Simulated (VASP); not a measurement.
# AlCuBr4 (AlCuBr4 (P-42c)) (P-42c) in VASP: relaxation of the atoms with PBEsol

Aim: the relaxation of the atoms of AlCuBr4 (AlCuBr4 (P-42c)) with PBEsol.

Everything below comes from runs of VASP 6.6.1. Logs are shortened: lines on timing, memory, paths and dates and some standing lists are left out, and cuts for length are marked.

### Step 1. The cell of the first run

It takes space group P-42c (No. 112, tetragonal). The conventional cell has a = 5.709 Å, b = 5.709 Å, c = 10.425 Å, α = 90.00°, β = 90.00°, γ = 90.00°. Within 3.1 Å of Al (site symmetry 222) lie 4 Br at 2.33 Å. Cu (site symmetry -4) has 4 Br at 2.42 Å within 3.2 Å. Br (site symmetry 1) has 1 Al at 2.33 Å and 1 Cu at 2.42 Å within 3.1 Å.

### Step 2. Relaxation of the atoms, PBEsol

INCAR reads:

```
SYSTEM = AlCuBr4
ALGO = Normal
EDIFF = 1E-6
EDIFFG = -0.01
ENCUT = 520
GGA = PS
IBRION = 2
ISIF = 2
ISMEAR = -1
LASPH = .True.
LCHARG = .False.
LREAL = Auto
LWAVE = .False.
NELM = 60
NSW = 100
PREC = Accurate
SIGMA = 0.01
```

KPOINTS reads:

```
k-points
0
Gamma
  1 1 1
  0 0 0
```

POSCAR reads:

```
AlCuBr4
1.0
    5.7093748448      5.7093748448      0.0000000000
   -5.7093748448      5.7093748448      0.0000000000
    0.0000000000      0.0000000000     10.4249776560
Al Cu Br
4 4 16
Direct
    0.2500000000      0.2500000000      0.7500000000
    0.7500000000      0.7500000000      0.7500000000
    0.2500000000      0.7500000000      0.2500000000
    0.7500000000      0.2500000000      0.2500000000
    0.0000000000      0.5000000000      0.0000000000
    0.5000000000      0.0000000000      0.0000000000
    0.0000000000      0.5000000000      0.5000000000
    0.5000000000      0.0000000000      0.5000000000
    0.4880393541      0.2533910208      0.8755563689
    0.9880393541      0.7533910208      0.8755563689
    0.0119606459      0.2466089792      0.8755563689
    0.5119606459      0.7466089792      0.8755563689
    0.2466089792      0.0119606459      0.6244436311
    0.7466089792      0.5119606459      0.6244436311
    0.2533910208      0.4880393541      0.6244436311
    0.7533910208      0.9880393541      0.6244436311
    0.2533910208      0.5119606459      0.1244436311
    0.7533910208      0.0119606459      0.1244436311
    0.2466089792      0.9880393541      0.1244436311
    0.7466089792      0.4880393541      0.1244436311
    0.0119606459      0.7533910208      0.3755563689
    0.5119606459      0.2533910208      0.3755563689
    0.4880393541      0.7466089792      0.3755563689
    0.9880393541      0.2466089792      0.3755563689
```

Potentials or basis: VASP PAW PBE potentials, release 64 (Al, Cu, Br).

Command:

```bash
> cat potpaw_PBE.64/Al/POTCAR potpaw_PBE.64/Cu/POTCAR potpaw_PBE.64/Br/POTCAR > POTCAR
> mpirun -np 1 vasp_gam > vasp.out
```

OUTCAR:

```text
SYSTEM = AlCuBr4
   EDIFF = 1E-6
   EDIFFG = -0.01
   ENCUT = 520
   GGA = PS
   IBRION = 2
   ISIF = 2
   ISMEAR = -1
   LASPH = .True.
   LREAL = Auto
   NELM = 60
   NSW = 100
   PREC = Accurate

 ion  position               nearest neighbor table
   1  0.250  0.250  0.750-   9 2.33  11 2.33  13 2.33  15 2.33
   2  0.750  0.750  0.750-  10 2.33  12 2.33  14 2.33  16 2.33
   3  0.250  0.750  0.250-  17 2.33  19 2.33  21 2.33  23 2.33
   4  0.750  0.250  0.250-  18 2.33  20 2.33  22 2.33  24 2.33
   5  0.000  0.500  0.000-  10 2.42  11 2.42  17 2.42  20 2.42
   6  0.500  0.000  0.000-   9 2.42  12 2.42  18 2.42  19 2.42
   7  0.000  0.500  0.500-  14 2.42  15 2.42  21 2.42  24 2.42
   8  0.500  0.000  0.500-  13 2.42  16 2.42  22 2.42  23 2.42
   9  0.488  0.253  0.876-   1 2.33   6 2.42
  10  0.988  0.753  0.876-   2 2.33   5 2.42
  11  0.012  0.247  0.876-   1 2.33   5 2.42
  12  0.512  0.747  0.876-   2 2.33   6 2.42
  13  0.247  0.012  0.624-   1 2.33   8 2.42
  14  0.747  0.512  0.624-   2 2.33   7 2.42
[... 17 lines left out ...]
 A1 = (   5.7093748448,   5.7093748448,   0.0000000000)
 A2 = (  -5.7093748448,   5.7093748448,   0.0000000000)
 A3 = (   0.0000000000,   0.0000000000,  10.4249776560)

Analysis of symmetry for initial positions (statically):
=====================================================================
 Subroutine PRICEL returns following result:

  LATTYP: Found a simple tetragonal cell.
 ALAT       =     5.7093748448
 C/A-ratio  =     1.8259403068

  Lattice vectors:

 A1 = (   5.7093748448,   0.0000000000,   0.0000000000)
 A2 = (   0.0000000000,   5.7093748448,   0.0000000000)
 A3 = (   0.0000000000,   0.0000000000,  10.4249776560)

   2 primitive cells build up your supercell.

 Routine SETGRP: Setting up the symmetry group for a
 simple tetragonal supercell.

 Subroutine GETGRP returns: Found  8 space group operations
 (whereof  4 operations were pure point group operations)
 out of a pool of 16 trial point group operations.

The static configuration has the point symmetry S_4 .
 The point group associated with its full space group is D_2d.

Analysis of symmetry for dynamics (positions and initial velocities):
=====================================================================
 Subroutine PRICEL returns following result:

  LATTYP: Found a simple tetragonal cell.
 ALAT       =     5.7093748448
 C/A-ratio  =     1.8259403068

  Lattice vectors:

 A1 = (   5.7093748448,   0.0000000000,   0.0000000000)
 A2 = (   0.0000000000,   5.7093748448,   0.0000000000)
 A3 = (   0.0000000000,   0.0000000000,  10.4249776560)

   2 primitive cells build up your supercell.

 Routine SETGRP: Setting up the symmetry group for a
 simple tetragonal supercell.

 Subroutine GETGRP returns: Found  8 space group operations
 (whereof  4 operations were pure point group operations)
 out of a pool of 16 trial point group operations.

The dynamic configuration has the point symmetry S_4 .
 The point group associated with its full space group is D_2d.

 Subroutine INISYM returns: Found  8 space group operations
 (whereof  4 operations are pure point group operations),
 and found     2 'primitive' translations

----------------------------------------------------------------------------------------

                                     Primitive cell

  volume of cell :     339.8226

  direct lattice vectors                    reciprocal lattice vectors
     5.709374845  0.000000000  0.000000000     0.175150525  0.000000000  0.000000000
     0.000000000  5.709374845  0.000000000     0.000000000  0.175150525  0.000000000
     0.000000000  0.000000000 10.424977656     0.000000000  0.000000000  0.095923467

  length of vectors
     5.709374845  5.709374845 10.424977656     0.175150525  0.175150525  0.095923467

  position of ions in fractional coordinates (direct lattice)
     0.000000000  0.500000000  0.750000000
[... 26 lines left out ...]

----------------------------------------------------------------------------------------

 KPOINTS: k-points

Automatic generation of k-mesh.
 Grid dimensions read from file:
 generate k-points for:    1    1    1

 Generating k-lattice:

  Cartesian coordinates                     Fractional coordinates (reciprocal lattice)
     0.087575262  0.087575262  0.000000000     1.000000000  0.000000000  0.000000000
    -0.087575262  0.087575262  0.000000000     0.000000000  1.000000000  0.000000000
     0.000000000  0.000000000  0.095923467     0.000000000  0.000000000  1.000000000

  Length of vectors
     0.123850124  0.123850124  0.095923467

  Shift w.r.t. Gamma in fractional coordinates (k-lattice)
     0.000000000  0.000000000  0.000000000

 Subroutine IBZKPT returns following result:
 ===========================================

 Found      1 irreducible k-points:

 Following reciprocal coordinates:
            Coordinates               Weight
  0.000000  0.000000  0.000000      1.000000
   k-points           NKPTS =      1   k-points in BZ     NKDIM =      1   number of bands    NBANDS=    100
   number of dos      NEDOS =    301   number of ions     NIONS =     24
   total plane-waves  NPLWV = 288000
   dimension x,y,z NGX =    60 NGY =   60 NGZ =   80
   dimension x,y,z NGXF=   120 NGYF=  120 NGZF=  160
   ions per type =               4   4  16
   NGX,Y,Z   is equivalent  to a cutoff of  12.35, 12.35, 12.76 a.u.
   NGXF,Y,Z  is equivalent  to a cutoff of  24.71, 24.71, 25.52 a.u.
 SYSTEM =  AlCuBr4
   PREC   = accura    normal or accurate (medium, high low for compatibility)
   ISTART =      0    job   : 0-new  1-cont  2-samecut
   ICHARG =      2    charge: 1-file 2-atom 10-const
   ISPIN  =      1    spin polarized calculation?
   LNONCOLLINEAR =      F non collinear calculations
   LSORBIT =      F    spin-orbit coupling
   LASPH  =      T    aspherical Exc in radial PAW
   ENCUT  =  520.0 eV  38.22 Ry    6.18 a.u.  15.01 15.01 19.38*2*pi/ulx,y,z
   NELM   =     60;   NELMIN=  2; NELMDL= -5     # of ELM steps
   EDIFF  = 0.1E-05   stopping-criterion for ELM
   LREAL  =      T    real-space projection
   EDIFFG = -.1E-01   stopping-criterion for IOM
   NSW    =    100    number of steps for IOM
   IBRION =      2    ionic relax: 0-MD 1-quasi-New 2-CG
   NFREE  =      1    steps in history (QN), initial steepest desc. (CG)
   ISIF   =      2    stress and relaxation
   ISYM   =      2    0-nonsym 1-usesym 2-fastsym
   POTIM  = 0.5000    time-step for ionic-motion
   TEBEG  =    0.0;   TEEND  =   0.0 temperature during run
   PSTRESS=    0.0 pullay stress
   NELECT =     168.0000    total number of electrons
   NUPDOWN=      -1.0000    fix difference up-down
   EMIN   =  10.00;   EMAX   =-10.00  energy-range for DOS
   EFERMI =   0.00;   METHOD = LEGACY
   ISMEAR =    -1;   SIGMA  =   0.01  broadening in eV -4-tet -1-fermi 0-gaus
   EFERMI_NEDOS =   21; number of points for ismear=-14 and -15
   IALGO  =     38    algorithm
   IMIX   =      4    mixing-type and parameters
     AMIX     =   0.40;   BMIX     =  1.00
     AMIX_MAG =   1.60;   BMIX_MAG =  1.00
  volume/ion in A,a.u.               =      28.32       191.10
  Fermi-wavevector in a.u.,A,eV,Ry     =   1.027426  1.941553 14.362364  1.055604
  Thomas-Fermi vector in A             =   2.161370
   LORBIT       =      0    0 simple, 1 ext, 2 COOP (PROOUT), +10 PAW based schemes
   GGA     = PS    functional components
   LHFCALC =     F    Hartree Fock is set to
   AEXX    =    0.0000 exact exchange contribution
   IVDW    =     0    specifies the selected vdW correction
   LEPSILON=     F    determine dielectric tensor
   LRPA    =     F    only Hartree local field effects (RPA)
 conjugate gradient relaxation of ions
 non-spin polarized calculation
  energy-cutoff  :      520.00
  volume of cell :      679.65
 maximum number of plane-waves:      9130
   NGX = 31   NGY = 31   NGZ = 39

--------------------------------------- Ionic step        1  -------------------------------------------

 number of electron     168.0000046 magnetization

 Free energy of the ion-electron system (eV)
  ---------------------------------------------------
  ext. energy  EPLUGINS =         0.00000000
  ---------------------------------------------------
  free energy    TOTEN  =       -80.64341573 eV

  energy without entropy =      -80.64341573  energy(sigma->0) =      -80.64341573

------------------------ aborting loop because EDIFF is reached ----------------------------------------

  FORCE on cell =-STRESS in cart. coord.  units (eV):
  Direction    XX          YY          ZZ          XY          YZ          ZX
  --------------------------------------------------------------------------------------
  -------------------------------------------------------------------------------------
  Total        8.7212210      8.7212210     -1.7136491      0.0000000     -0.0000000      0.0000000
  in kB       20.5591725     20.5591725     -4.0397104      0.0000000     -0.0000000      0.0000000
  external PRESSURE =      12.3595449 kB  Pullay stress =       0.0000000 kB
[... 155 lines left out ...]
  FREE ENERGIE OF THE ION-ELECTRON SYSTEM (eV)
  ---------------------------------------------------
  free  energy   TOTEN  =       -80.6742252746 eV

  energy  without entropy=      -80.6742252746  energy(sigma->0) =      -80.67422527

[... ionic steps 4 to 9 ...]

--------------------------------------- Ionic step       10  -------------------------------------------

 number of electron     168.0000022 magnetization

------------------------ aborting loop because EDIFF is reached ----------------------------------------
[... 111 lines left out ...]
--------------------------------------- Ionic step       12  -------------------------------------------

 number of electron     168.0000022 magnetization

 Free energy of the ion-electron system (eV)
  ---------------------------------------------------
  ext. energy  EPLUGINS =         0.00000000
  ---------------------------------------------------
  free energy    TOTEN  =       -80.68100531 eV

  energy without entropy =      -80.68100531  energy(sigma->0) =      -80.68100531

 E-fermi :   1.7548     XC(G=0):  -8.3611

 val. band max:        1.4795438547   @ k =   0.0000   0.0000   0.0000
 cond. band min:       3.7868987156   @ k =   0.0000   0.0000   0.0000
 fundamental gap:      2.3073548610
 Fermi energy:         1.7547827185

 k-point     1 :       0.0000    0.0000    0.0000
  band No.  band energies     occupation
      1     -14.1192      2.00000
      2     -13.8115      2.00000
      3     -13.7649      2.00000
      4     -13.7649      2.00000
      5     -13.6398      2.00000
      6     -13.5259      2.00000
[... 88 lines left out ...]
     95       6.5532      0.00000
     96       6.5532      0.00000
 [bands above 96 left out]

------------------------ aborting loop because EDIFF is reached ----------------------------------------

  FORCE on cell =-STRESS in cart. coord.  units (eV):
  Direction    XX          YY          ZZ          XY          YZ          ZX
  --------------------------------------------------------------------------------------
  -------------------------------------------------------------------------------------
  Total       11.9086503     11.9086503      0.8127900      0.0000000      0.0000000      0.0000000
  in kB       28.0731328     28.0731328      1.9160493      0.0000000      0.0000000      0.0000000
  external PRESSURE =      19.3541050 kB  Pullay stress =       0.0000000 kB
[... 39 lines left out ...]
  FREE ENERGIE OF THE ION-ELECTRON SYSTEM (eV)
  ---------------------------------------------------
  free  energy   TOTEN  =       -80.6810053091 eV

  energy  without entropy=      -80.6810053091  energy(sigma->0) =      -80.68100531

 reached required accuracy - stopping structural energy minimisation
```

Wall time 9.1 min (1 thread of Intel Xeon Platinum 8488C (Sapphire Rapids), shared host); peak memory 0.66 GiB.

Results:

```yaml
Free_energy: -80.6810 eV
Energy_gained_by_relaxing: 1.6 meV/atom
Ionic_steps: 12
Pressure_after_relaxing: 1.9 GPa
Largest_force_after_relaxing: 0.004 eV/Å
Band_gap_on_the_k_mesh: 2.31 eV
```

Forces in eV/Å, atoms in the order of the input:
```
Al   0.000  0.000  0.000
Al   0.000  0.000  0.000
Al   0.000  0.000  0.000
Al   0.000  0.000  0.000
Cu   0.000  0.000  0.000
Cu   0.000  0.000  0.000
Cu   0.000  0.000  0.000
Cu   0.000  0.000  0.000
Br  -0.001  0.003 -0.002
Br  -0.001  0.003 -0.002
Br   0.001 -0.003 -0.002
Br   0.001 -0.003 -0.002
Br  -0.001 -0.003  0.002
Br  -0.001 -0.003  0.002
Br   0.001  0.003  0.002
Br   0.001  0.003  0.002
Br   0.003  0.001  0.002
Br   0.003  0.001  0.002
Br  -0.003 -0.001  0.002
Br  -0.003 -0.001  0.002
Br  -0.003  0.001 -0.002
Br  -0.003  0.001 -0.002
Br   0.003 -0.001 -0.002
Br   0.003 -0.001 -0.002
```

Step by step:
```
step  energy change (eV)  largest force (eV/Å)  pressure (GPa)
   1              0.0000                0.2032            1.24
   2             -0.0235                0.1008            1.54
   3             -0.0308                0.0574            1.80
   4             -0.0334                0.0400            1.85
   5             -0.0354                0.0182            1.92
   6             -0.0358                0.0183            1.92
   7             -0.0367                0.0157            1.94
   8             -0.0375                0.0104            1.95
   9             -0.0375                0.0108            1.95
  10             -0.0375                0.0116            1.95
  11             -0.0374                0.0169            1.88
  12             -0.0376                0.0036            1.94
```

Final structure:
```xyz
24
Lattice="5.7094 5.7094 0.0000 -5.7094 5.7094 0.0000 0.0000 0.0000 10.4250" Properties=species:S:1:pos:R:3 pbc="T T T"
Al    0.0000    2.8547    7.8187
Al    0.0000    8.5641    7.8187
Al   -2.8547    5.7094    2.6062
Al    2.8547    5.7094    2.6062
Cu   -2.8547    2.8547    0.0000
Cu    2.8547    2.8547    0.0000
Cu   -2.8547    2.8547    5.2125
Cu    2.8547    2.8547    5.2125
Br    1.3243    4.2090    9.1382
Br    1.3243    9.9183    9.1382
Br   -1.3243    1.5004    9.1382
Br   -1.3243    7.2098    9.1382
Br    1.3243    1.5004    6.4993
Br    1.3243    7.2098    6.4993
Br   -1.3243    4.2090    6.4993
Br   -1.3243    9.9183    6.4993
Br   -1.5004    4.3851    1.2868
Br    4.2090    4.3851    1.2868
Br   -4.2090    7.0337    1.2868
Br    1.5004    7.0337    1.2868
Br   -4.2090    4.3851    3.9257
Br    1.5004    4.3851    3.9257
Br   -1.5004    7.0337    3.9257
Br    4.2090    7.0337    3.9257
```

Levels at points of the mesh, in eV from the valence-band top:
```tsv
k point	band 80	band 81	band 82	band 83	band 84	band 85	band 86	band 87	band 88	band 89
(0.00, 0.00, 0.00)	-0.22	-0.21	-0.21	-0.13	0.00	2.31	3.36	3.54	3.54	3.72
```

Caveat: the k points lie up to 0.78 Å⁻¹ apart; the PAW data sets were made with another functional, which shifts forces and pressure a little. A k mesh can miss the band edges.
